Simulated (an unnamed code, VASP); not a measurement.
# Cross-check of Al16Cu32Si63 (rapidly quenched Si57Al14Cu29) between VASP and the unnamed code

One calculation is typed for both programs; each brings its own data sets. How far apart do they land? Of the first pair: The structure shown is the start of the unnamed-code relaxation below; VASP solves that cell, so the two are compared at the walk's first step.

Main program and level: unnamed code; plane waves, with VASP 6.6.1 beside it; PBE.

## 1. The structure

The cell holds 111 atoms: 63 Si, 16 Al and 32 Cu. Its edges and angles: a = 12.082 Å, b = 12.009 Å, c = 11.588 Å, α = 89.7°, β = 88.7°, γ = 90.8°. As first built, before any earlier steps moved the atoms or strained the cell (in the runner's words): 111 atoms (63 Si, 16 Al, 32 Cu) placed at random at 3.66 g/cm^3, melted at 2000 K for 10 ps at fixed volume with the MEAM Al-Si-Mg-Cu-Fe potential (Jelinek et al., Phys. Rev. B 85, 245102 (2012)). Quenched from 2000 K to 300 K at 10 K/ps and zero pressure, held 5 ps, then minimised at fixed cell.

## 2. The unnamed code: relaxation, PBE

The unnamed code runs on its PAW soft_1 files.

The two programs are compared at the cell with which this relaxation starts, whose forces are those of its first step.

Input file input.yaml:

```yaml
crystal:
  lattice:
    - [12.0807, -0.0811, 0.13682]
    - [-0.0811, 12.00855, 0.03066]
    - [0.13682, 0.03066, 11.58703]
  atoms:
    - { symbol: Si, position: [0.69663, 0.90411, 0.32951] }
    - { symbol: Si, position: [0.35931, 0.50398, 0.61236] }
    - { symbol: Si, position: [0.47325, 0.18305, 0.69516] }
    - { symbol: Si, position: [0.16046, 0.50856, 0.66967] }
    - { symbol: Si, position: [0.8543, 0.77877, 0.34563] }
    - { symbol: Si, position: [0.65307, 0.10635, 0.97239] }
    - { symbol: Si, position: [0.9873, 0.61889, 0.11038] }
    - { symbol: Si, position: [0.2371, 0.72842, 0.65022] }
    - { symbol: Si, position: [0.30627, 0.51391, 0.82065] }
    - { symbol: Si, position: [0.20667, 0.63605, 0.04418] }
    - { symbol: Si, position: [0.24531, 0.92585, 0.66702] }
    - { symbol: Si, position: [0.46992, 0.81822, 0.82419] }
    - { symbol: Si, position: [0.57107, 0.72588, 0.37764] }
    - { symbol: Si, position: [0.19009, 0.88902, 0.0984] }
    - { symbol: Si, position: [0.02327, 0.5986, 0.39809] }
    - { symbol: Si, position: [0.8213, 0.16991, 0.30717] }
    - { symbol: Si, position: [0.17998, 0.32932, 0.78427] }
    - { symbol: Si, position: [0.46558, 0.08308, 0.05296] }
    - { symbol: Si, position: [0.5714, 0.53277, 0.45444] }
    - { symbol: Si, position: [0.88748, 0.62401, 0.67706] }
    - { symbol: Si, position: [0.79608, 0.83129, 0.68856] }
    - { symbol: Si, position: [0.7561, 0.03127, 0.66183] }
    - { symbol: Si, position: [0.07264, 0.93932, 0.76515] }
    - { symbol: Si, position: [0.48902, 0.88347, 0.57137] }
    - { symbol: Si, position: [0.98806, 0.42206, 0.12428] }
    - { symbol: Si, position: [0.49764, 0.01464, 0.23652] }
    - { symbol: Si, position: [0.89889, 0.88986, 0.09225] }
    - { symbol: Si, position: [0.93495, 0.41665, 0.50174] }
    - { symbol: Si, position: [0.97675, 0.70087, 0.92039] }
    - { symbol: Si, position: [0.54695, 0.78504, 0.01238] }
[... 75 atom lines left out ...]
    - { symbol: Cu, position: [0.38033, 0.66801, 0.93861] }
    - { symbol: Cu, position: [0.99302, 0.08953, 0.8879] }
    - { symbol: Cu, position: [0.06663, 0.66485, 0.73637] }
    - { symbol: Cu, position: [0.94711, 0.07043, 0.67227] }
    - { symbol: Cu, position: [0.56261, 0.83636, 0.2062] }
    - { symbol: Cu, position: [0.74695, 0.43518, 0.42744] }
kpoints:
  mp_grid: { grid: [1, 1, 1] }
hamiltonian:
  xc: pbe
  pseudopotentials: { kind: paw, paw: { folder: soft_1 } }
scf:
  occupations: { method: gaussian, width: 0.025 }
output:
  forces: true
  eigenvalues: true
  stress: true
relax:
  f_tol: 0.05
  max_steps: 70
```

Command:

```bash
$ dft run input.yaml --threads 4 --pin off --max-ram 15872MiB --backend cpu --events-out ev --progress --plain --runs-dir out
```

Numbers of over 12 decimals in the logs are rounded to 6 here.

The log of the run:

```text
Warning: output.stress: scf.convergence.dr2_threshold = 1e-7 eV (the SCF's general default) is looser than the 1.08e-8 eV advised for a printed stress (1e-10 eV for each atom of the cell: 111, of which 108 are counted). What an SCF threshold leaves in a stress goes as its square root, and in the free energy as the threshold itself, and one threshold admits the most on a small cell: [figures from the program's tests c [...]
Engine: dft, aarch64-unknown-linux-gnu
Pseudopotentials: kind: paw
Pseudopotential: Si, paw, valence charge 4, recommended cutoff 420 eV (normal), soft_1/Si.paw
Pseudopotential: Al, paw, valence charge 3, recommended cutoff 420 eV (normal), soft_1/Al.paw
Pseudopotential: Cu, paw, valence charge 19, recommended cutoff 420 eV (normal), soft_1/Cu.paw
Functional definition: PBE
  parameter kappa = 0.804
  parameter beta = 0.066725
  exchange = pbe_x(kappa = kappa, mu = beta*pi^2/3)
  correlation = pbe_c(beta = beta)
Crystal: 111 atoms, lattice volume = 1680.637 Å³
Basis set: ecut = 420 eV, 32843 PW (Γ), exchange–correlation on 162×162×160 points (8 copies of the dense FFT grid, shifted against one another)
Bands: 565, of which v1, the nominal top of the filled ones, is band 454 counted from 1 (453 counted from 0)
Symmetry: 1 space group operations
Space group: P1 (ITA 1), of the structure as read, at distance tolerance 1.2e-4 Å
k-points: 1
Non-local potential: Si, projectors of the file, l = 0: 2, l = 1: 2, l = 2: 1
Non-local potential: Al, projectors of the file, l = 0: 2, l = 1: 2, l = 2: 1
Non-local potential: Cu, projectors of the file, l = 0: 3, l = 1: 2, l = 2: 3, l = 3: 1
PAW form: soft (Blöchl's): semilocal exchange-correlation on the pseudo side does not see the compensation charge
PAW one-centre angular grid: Si, 110 points (default); XC on 64 Gauss nodes
PAW one-centre angular grid: Al, 110 points (default); XC on 64 Gauss nodes
PAW one-centre angular grid: Cu, 590 points (default); XC on 64 Gauss nodes
Initial density: superposition of atomic densities (chi_scale 0.1, normalization cell, long waves kept (reshape's long-wave potential 0.32 eV rms))
Initial wavefunctions: pseudopotential atomic-orbital guess
Functional: x = pbe(κ = 0.804, μ = 0.219515), c = pbe(β = 0.066725)
SCF iter   1: F=—  HF=-260748.447230 eV  |F-HF|=—  |Δ(HF+E_count)|=         —  Δρ=3.11e-1  dr2=1.47e3  ethr=3.10e-3  ⟨swp⟩=6.0  Hψ=2295  notcnv=0  defer=32
preconditioner: auto → Resta (q_TF=auto, 2.462 Å⁻¹)  ε∞=14.4  [insulator: Δε(μ)=0.065 eV  Ē_g=6.318 eV  σ=0.025 eV  W_gap=0.93  n_scr=434 (ndim 8)  ℏωp=23.1 eV  f_vac=0.000  D(μ)=20.47/eV (n_scr^D=82)  ε∞_Penn≈14.4]
SCF iter   2: F=—  HF=-260669.966615 eV  |F-HF|=—  |Δ(HF+E_count)|=    7.85e1  Δρ=1.19e-1  dr2=2.77e2  ethr=3.10e-3  ⟨swp⟩=2.0  Hψ=1118  notcnv=0  defer=97
SCF iter   3: F=—  HF=-260650.660226 eV  |F-HF|=—  |Δ(HF+E_count)|=    1.93e1  Δρ=6.08e-2  dr2=6.87e1  ethr=3.10e-3  ⟨swp⟩=3.0  Hψ=1102  notcnv=0  defer=105
SCF iter   4: F=—  HF=-260644.434836 eV  |F-HF|=—  |Δ(HF+E_count)|=    6.23e0  Δρ=2.32e-2  dr2=1.23e1  ethr=3.10e-3  ⟨swp⟩=3.0  Hψ=706  notcnv=0  defer=105
SCF iter   5: F=—  HF=-260643.188842 eV  |F-HF|=—  |Δ(HF+E_count)|=    1.25e0  Δρ=9.52e-3  dr2=1.44e0  ethr=1.36e-3  ⟨swp⟩=3.0  Hψ=890  notcnv=0  defer=105
SCF iter   6: F=—  HF=-260642.850846 eV  |F-HF|=—  |Δ(HF+E_count)|=   3.38e-1  Δρ=2.30e-3  dr2=6.30e-2  ethr=1.59e-4  ⟨swp⟩=3.0  Hψ=910  notcnv=0  defer=105
SCF iter   7: F=—  HF=-260642.862980 eV  |F-HF|=—  |Δ(HF+E_count)|=   1.21e-2  Δρ=1.33e-3  dr2=3.15e-2  ethr=6.93e-6  ⟨swp⟩=2.0  Hψ=901  notcnv=0  defer=105
SCF iter   8: F=—  HF=-260642.860610 eV  |F-HF|=—  |Δ(HF+E_count)|=   2.37e-3  Δρ=1.13e-3  dr2=1.65e-2  ethr=3.47e-6  ⟨swp⟩=2.0  Hψ=1010  notcnv=0  defer=105
SCF iter   9: F=—  HF=-260642.857175 eV  |F-HF|=—  |Δ(HF+E_count)|=   3.43e-3  Δρ=2.53e-4  dr2=1.12e-3  ethr=1.82e-6  ⟨swp⟩=2.0  Hψ=902  notcnv=0  defer=105
[...]
- { symbol: Si, position: [0.654217, 0.108346, 0.973491] }
    - { symbol: Si, position: [0.986943, 0.619555, 0.111422] }
    - { symbol: Si, position: [0.238994, 0.725535, 0.647599] }
    - { symbol: Si, position: [0.304731, 0.515379, 0.822040] }
    - { symbol: Si, position: [0.206304, 0.638642, 0.043780] }
    - { symbol: Si, position: [0.245967, 0.923625, 0.665078] }
    - { symbol: Si, position: [0.470836, 0.820219, 0.823903] }
    - { symbol: Si, position: [0.573224, 0.728780, 0.379625] }
    - { symbol: Si, position: [0.187713, 0.889040, 0.101785] }
    - { symbol: Si, position: [0.022439, 0.595568, 0.397470] }
    - { symbol: Si, position: [0.819774, 0.169860, 0.304089] }
    - { symbol: Si, position: [0.178905, 0.328683, 0.784716] }
    - { symbol: Si, position: [0.463465, 0.083411, 0.048578] }
    - { symbol: Si, position: [0.571957, 0.535142, 0.454684] }
    - { symbol: Si, position: [0.885951, 0.626490, 0.678710] }
    - { symbol: Si, position: [0.797781, 0.832391, 0.692809] }
    - { symbol: Si, position: [0.756050, 0.031971, 0.662089] }
    - { symbol: Si, position: [0.073894, 0.937503, 0.765430] }
    - { symbol: Si, position: [0.489505, 0.883480, 0.572014] }
    - { symbol: Si, position: [0.988107, 0.421544, 0.123654] }
    - { symbol: Si, position: [0.495635, 0.014983, 0.233252] }
    - { symbol: Si, position: [0.897829, 0.887431, 0.090312] }
    - { symbol: Si, position: [0.934557, 0.416096, 0.501420] }
    - { symbol: Si, position: [0.975798, 0.701282, 0.920990] }
[...]
- { symbol: Si, position: [0.788947, 0.692258, 0.860522] }
    - { symbol: Si, position: [0.745647, 0.371150, 0.625911] }
    - { symbol: Si, position: [0.358267, 0.076942, 0.364239] }
    - { symbol: Si, position: [0.856043, 0.220766, 0.743464] }
    - { symbol: Si, position: [0.859437, 0.536993, 0.274459] }
    - { symbol: Si, position: [0.027178, 0.844837, 0.247639] }
    - { symbol: Si, position: [0.917931, 0.419057, 0.719565] }
    - { symbol: Si, position: [0.565416, 0.385674, 0.752423] }
    - { symbol: Al, position: [0.793844, 0.316010, 0.124560] }
    - { symbol: Al, position: [0.203711, 0.776317, 0.870112] }
    - { symbol: Al, position: [0.362196, 0.799089, 0.159785] }
    - { symbol: Al, position: [0.345650, 0.946292, 0.947339] }
    - { symbol: Al, position: [0.939290, 0.105106, 0.107771] }
    - { symbol: Al, position: [0.870959, 0.444406, 0.940974] }
    - { symbol: Al, position: [0.306273, 0.124194, 0.572200] }
    - { symbol: Al, position: [0.379257, 0.573210, 0.142395] }
    - { symbol: Al, position: [0.055777, 0.284408, 0.958005] }
    - { symbol: Al, position: [0.107202, 0.043116, 0.301246] }
    - { symbol: Al, position: [0.203104, 0.426810, 0.095303] }
    - { symbol: Al, position: [0.094793, 0.514097, 0.894321] }
    - { symbol: Al, position: [0.291693, 0.130918, 0.816559] }
    - { symbol: Al, position: [0.306200, 0.237000, 0.015653] }
    - { symbol: Al, position: [0.700187, 0.931611, 0.072540] }
    - { symbol: Al, position: [0.306136, 0.261889, 0.267987] }
    - { symbol: Cu, position: [0.746336, 0.513246, 0.779661] }
    - { symbol: Cu, position: [0.00740668, 0.912178, 0.447632] }
    - { symbol: Cu, position: [0.669968, 0.847336, 0.855341] }
    - { symbol: Cu, position: [0.454941, 0.456420, 0.933008] }
    - { symbol: Cu, position: [0.273803, 0.074497, 0.168863] }
    - { symbol: Cu, position: [0.423741, 0.444078, 0.326522] }
    - { symbol: Cu, position: [0.885604, 0.987326, 0.279288] }
    - { symbol: Cu, position: [0.415242, 0.866549, 0.375139] }
    - { symbol: Cu, position: [0.403546, 0.328860, 0.543152] }
    - { symbol: Cu, position: [0.417415, 0.657640, 0.723090] }
    - { symbol: Cu, position: [0.069500, 0.318386, 0.613162] }
    - { symbol: Cu, position: [0.407798, 0.688320, 0.509557] }
    - { symbol: Cu, position: [0.103272, 0.107398, 0.515934] }
    - { symbol: Cu, position: [0.905285, 0.350029, 0.299573] }
    - { symbol: Cu, position: [0.046049, 0.885545, 0.959554] }
    - { symbol: Cu, position: [0.506425, 0.157968, 0.495697] }
    - { symbol: Cu, position: [0.719817, 0.518345, 0.123127] }
    - { symbol: Cu, position: [0.731765, 0.214750, 0.491285] }
    - { symbol: Cu, position: [0.719288, 0.772364, 0.506380] }
    - { symbol: Cu, position: [0.129663, 0.682557, 0.230101] }
    - { symbol: Cu, position: [0.663532, 0.210957, 0.702221] }
    - { symbol: Cu, position: [0.121283, 0.360960, 0.281745] }
    - { symbol: Cu, position: [0.554157, 0.265348, 0.032057] }
    - { symbol: Cu, position: [0.413522, 0.987518, 0.734393] }
    - { symbol: Cu, position: [0.374177, 0.327172, 0.788290] }
    - { symbol: Cu, position: [0.139962, 0.468059, 0.479466] }
    - { symbol: Cu, position: [0.381619, 0.669674, 0.939895] }
    - { symbol: Cu, position: [0.989915, 0.087294, 0.886033] }
    - { symbol: Cu, position: [0.066915, 0.665492, 0.737294] }
    - { symbol: Cu, position: [0.947671, 0.065436, 0.670237] }
    - { symbol: Cu, position: [0.562717, 0.835877, 0.206719] }
    - { symbol: Cu, position: [0.746001, 0.433253, 0.425416] }
```

Elapsed: 2.7 min, on 4 threads of Arm Neoverse V1, shared host; peak memory 2.7 GiB.

## 3. VASP: single point, PBE, start cell, pair 1

The same cell, functional, mesh and smearing now go to VASP, with its own data sets.

Lines of VASP's logs that name or quote its potential files are left out.

Input file INCAR:

```
SYSTEM = Al16Cu32Si63
PREC = Accurate
ENCUT = 520
EDIFF = 1E-06
NELM = 120
ISMEAR = 0
SIGMA = 0.025
LREAL = Auto
ALGO = Normal
GGA = PE
NBANDS = 416
LASPH = .TRUE.
LORBIT = 11
LWAVE = .FALSE.
LCHARG = .FALSE.
ISIF = 2
GGA_COMPAT = .FALSE.
EFERMI = MIDGAP
NCORE = 4
```

Input file POSCAR:

```
Al16Cu32Si63
1.0
   12.0807000000     -0.0811000000      0.1368200000
   -0.0811000000     12.0085500000      0.0306600000
    0.1368200000      0.0306600000     11.5870300000
Si Al Cu
63 16 32
Direct
    0.6966268312      0.9041136185      0.3295121695
    0.3593078382      0.5039796670      0.6123560123
    0.4732535043      0.1830501818      0.6951597723
    0.1604559699      0.5085610655      0.6696671996
    0.8543022282      0.7787690323      0.3456310470
    0.6530733465      0.1063534599      0.9723877221
    0.9873012564      0.6188912043      0.1103770542
    0.2370981676      0.7284220738      0.6502207043
    0.3062733130      0.5139069682      0.8206537221
    0.2066716871      0.6360473576      0.0441806026
    0.2453107279      0.9258523259      0.6670173421
    0.4699224342      0.8182204373      0.8241903727
    0.5710679124      0.7258774127      0.3776387121
    0.1900913440      0.8890165375      0.0983974716
    0.0232668423      0.5985969619      0.3980885221
    0.8212978080      0.1699113826      0.3071728088
    0.1799816058      0.3293195883      0.7842715500
    0.4655766236      0.0830770161      0.0529603069
    0.5714016184      0.5327710343      0.4544379423
    0.8874793066      0.6240067149      0.6770624600
    0.7960803815      0.8312869411      0.6885623861
    0.7560972450      0.0312716899      0.6618341357
    0.0726439881      0.9393167209      0.7651539177
    0.4890175744      0.8834739463      0.5713720690
    0.9880573626      0.4220593600      0.1242832418
    0.4976389324      0.0146401368      0.2365199861
    0.8988921153      0.8898636134      0.0922523168
    0.9349492792      0.4166482182      0.5017425350
    0.9767490882      0.7008669015      0.9203887977
    0.5469527625      0.7850388405      0.0123842462
[... 75 atom lines left out ...]
    0.3803302351      0.6680129619      0.9386082490
    0.9930201650      0.0895287950      0.8878970736
    0.0666327265      0.6648535354      0.7363663425
    0.9471083308      0.0704330306      0.6722738408
    0.5626094786      0.8363628784      0.2062030464
    0.7469526361      0.4351793139      0.4274399344
```

Input file KPOINTS:

```
Automatic mesh
0
Gamma
1 1 1
0 0 0
```

Potentials, in the order of the species: Si, Al and Cu (PBE family, release 64).

Command:

```bash
$ mpirun -np 16 vasp_gam
```

The log of the run:

```text
[banner, memory and clock lines left out]
running   16 mpi-ranks, on    1 nodes
[...]
LDA part: xc-table for (Slater+PW92), standard interpolation
 POSCAR, INCAR and KPOINTS ok, starting setup
[...]
entering main loop
       N       E                     dE             d eps       ncg     rms          rms(c)
DAV:   1     0.769353434020E+04    0.76935E+04   -0.27199E+05   832   0.199E+03
DAV:   2     0.146731750963E+04   -0.62262E+04   -0.59217E+04   832   0.521E+02
DAV:   3    -0.215248811726E+03   -0.16826E+04   -0.15088E+04   832   0.247E+02
DAV:   4    -0.552288151576E+03   -0.33704E+03   -0.29423E+03  1344   0.113E+02
[...]
DAV:  22    -0.501520223223E+03    0.54709E-05   -0.18423E-05   984   0.336E-02    0.368E-02
DAV:  23    -0.501520220445E+03    0.27780E-05   -0.90351E-06   848   0.162E-02    0.249E-02
DAV:  24    -0.501520220933E+03   -0.48805E-06   -0.70116E-06   840   0.102E-02
   1 F= -.50152022E+03 E0= -.50152022E+03  d E =-.136801E-09
```

OUTCAR, selected parts (step 3):

```text
  Total       35.6314354     34.8563782     34.9543110     -0.1313234     -0.0003531     -0.0743237
  in kB       33.9680006     33.2291266     33.3224874     -0.1251926     -0.0003366     -0.0708540
  external PRESSURE =      33.5065382 kB  Pullay stress =       0.0000000 kB

 POSITION                                       TOTAL-FORCE (eV/Angst)
 -----------------------------------------------------------------------------------
      8.38750     10.81070      3.94110         0.030858      0.046707     -0.003665
      4.38360      6.04170      7.16000        -0.009096     -0.018495     -0.104786
      5.79750      2.18110      8.12520        -0.037953     -0.013727      0.041286
[...]
4.36360      0.88160      4.26240         0.000200      0.069725      0.013429
     10.37170      2.59790      8.77890         0.052150      0.025634      0.009990
     10.39350      6.37520      3.32590         0.001527      0.055240     -0.002639
      0.30730     10.16750      2.89910         0.042738     -0.023908     -0.021722
     11.11820      4.94270      8.45940         0.148071      0.061024      0.058027
      6.91270      4.63130      8.81910        -0.036684     -0.095248      0.001244
      9.57990      3.75950      1.56880        -0.011725     -0.060839     -0.000120
      2.49580      9.33200     10.15760         0.046109      0.020862     -0.018338
      4.32760      9.54500      1.93780         0.007675      0.004220     -0.023449
      4.27580     11.38110     11.06380        -0.033295     -0.035971     -0.004490
[...]
-----------------------------------------------------------------------------------
    total drift:                                0.007395      0.005895     -0.001122

  FREE ENERGIE OF THE ION-ELECTRON SYSTEM (eV)
  ---------------------------------------------------
  free  energy   TOTEN  =      -501.5202209328 eV

  energy  without entropy=     -501.5202209326  energy(sigma->0) =     -501.52022093

[... 3 further parts left out ...]
[key lines of the parts left out:]
E-fermi :   8.1384
```

The run ends at a pressure of 3.35 GPa, with forces up to 0.19 eV/Å.

## 4. Side by side

Known differences besides the potentials themselves: the data sets hold 908 valence electrons in the unnamed code (on its PAW soft_1 files) and 652 in VASP; the cutoff is 420 eV in the unnamed code and 520 eV in VASP (PREC = Accurate, projectors in real space). Total energies have different zeros and are not compared.

Forces on 10 of the 111 atoms, those with the largest forces and the largest differences (eV/Å; atoms numbered as in POSCAR):

```csv
atom,"unnamed code x, y, z","VASP x, y, z"
Si4,"-0.062, 0.011, 0.013","-0.037, 0.006, 0.042"
Si9,"-0.067, 0.028, 0.071","-0.097, 0.024, 0.045"
Si39,"-0.122, 0.111, -0.074","-0.113, 0.124, -0.062"
Si48,"0.110, -0.070, 0.015","0.116, -0.062, 0.007"
Si51,"0.015, 0.043, -0.180","0.022, 0.034, -0.187"
Si56,"-0.073, -0.016, 0.185","-0.047, -0.012, 0.182"
Si60,"-0.019, 0.022, 0.002","0.002, 0.055, -0.003"
Si62,"0.148, 0.048, 0.064","0.148, 0.061, 0.058"
Cu82,"0.049, 0.093, 0.038","0.059, 0.113, 0.047"
Cu84,"0.079, -0.073, -0.018","0.095, -0.091, -0.020"
```

The forces differ by 10 meV/Å r.m.s., which is 22.1 % of the r.m.s. force of 0.047 eV/Å (both taken over all components). VASP's last cycles still show a density residual of 2e-03, so its state may not be settled.

## 5. The unnamed code: relaxation, PBE

This run makes the geometry at which the two programs are then compared.

The structure compared here is the end of the unnamed-code relaxation.

This is the run of step 2 again, met here at its other cell.

[end of part 1 of 2]

[Lines on the potential files, build, host, timing and source positions are cut from VASP's logs without a mark.]

[Logs are printed without paths, hosts, clocks, repeated set-up lines and the standing remarks that a program may print on its own settings, such as how far it seeks lower states.]

[Hosts, paths, dates, database ids (printed as entryN), source tags and the programs' standing remarks are cut or masked in the printed files.]

[VASP runs that did not converge can be left out without a line of their own.]
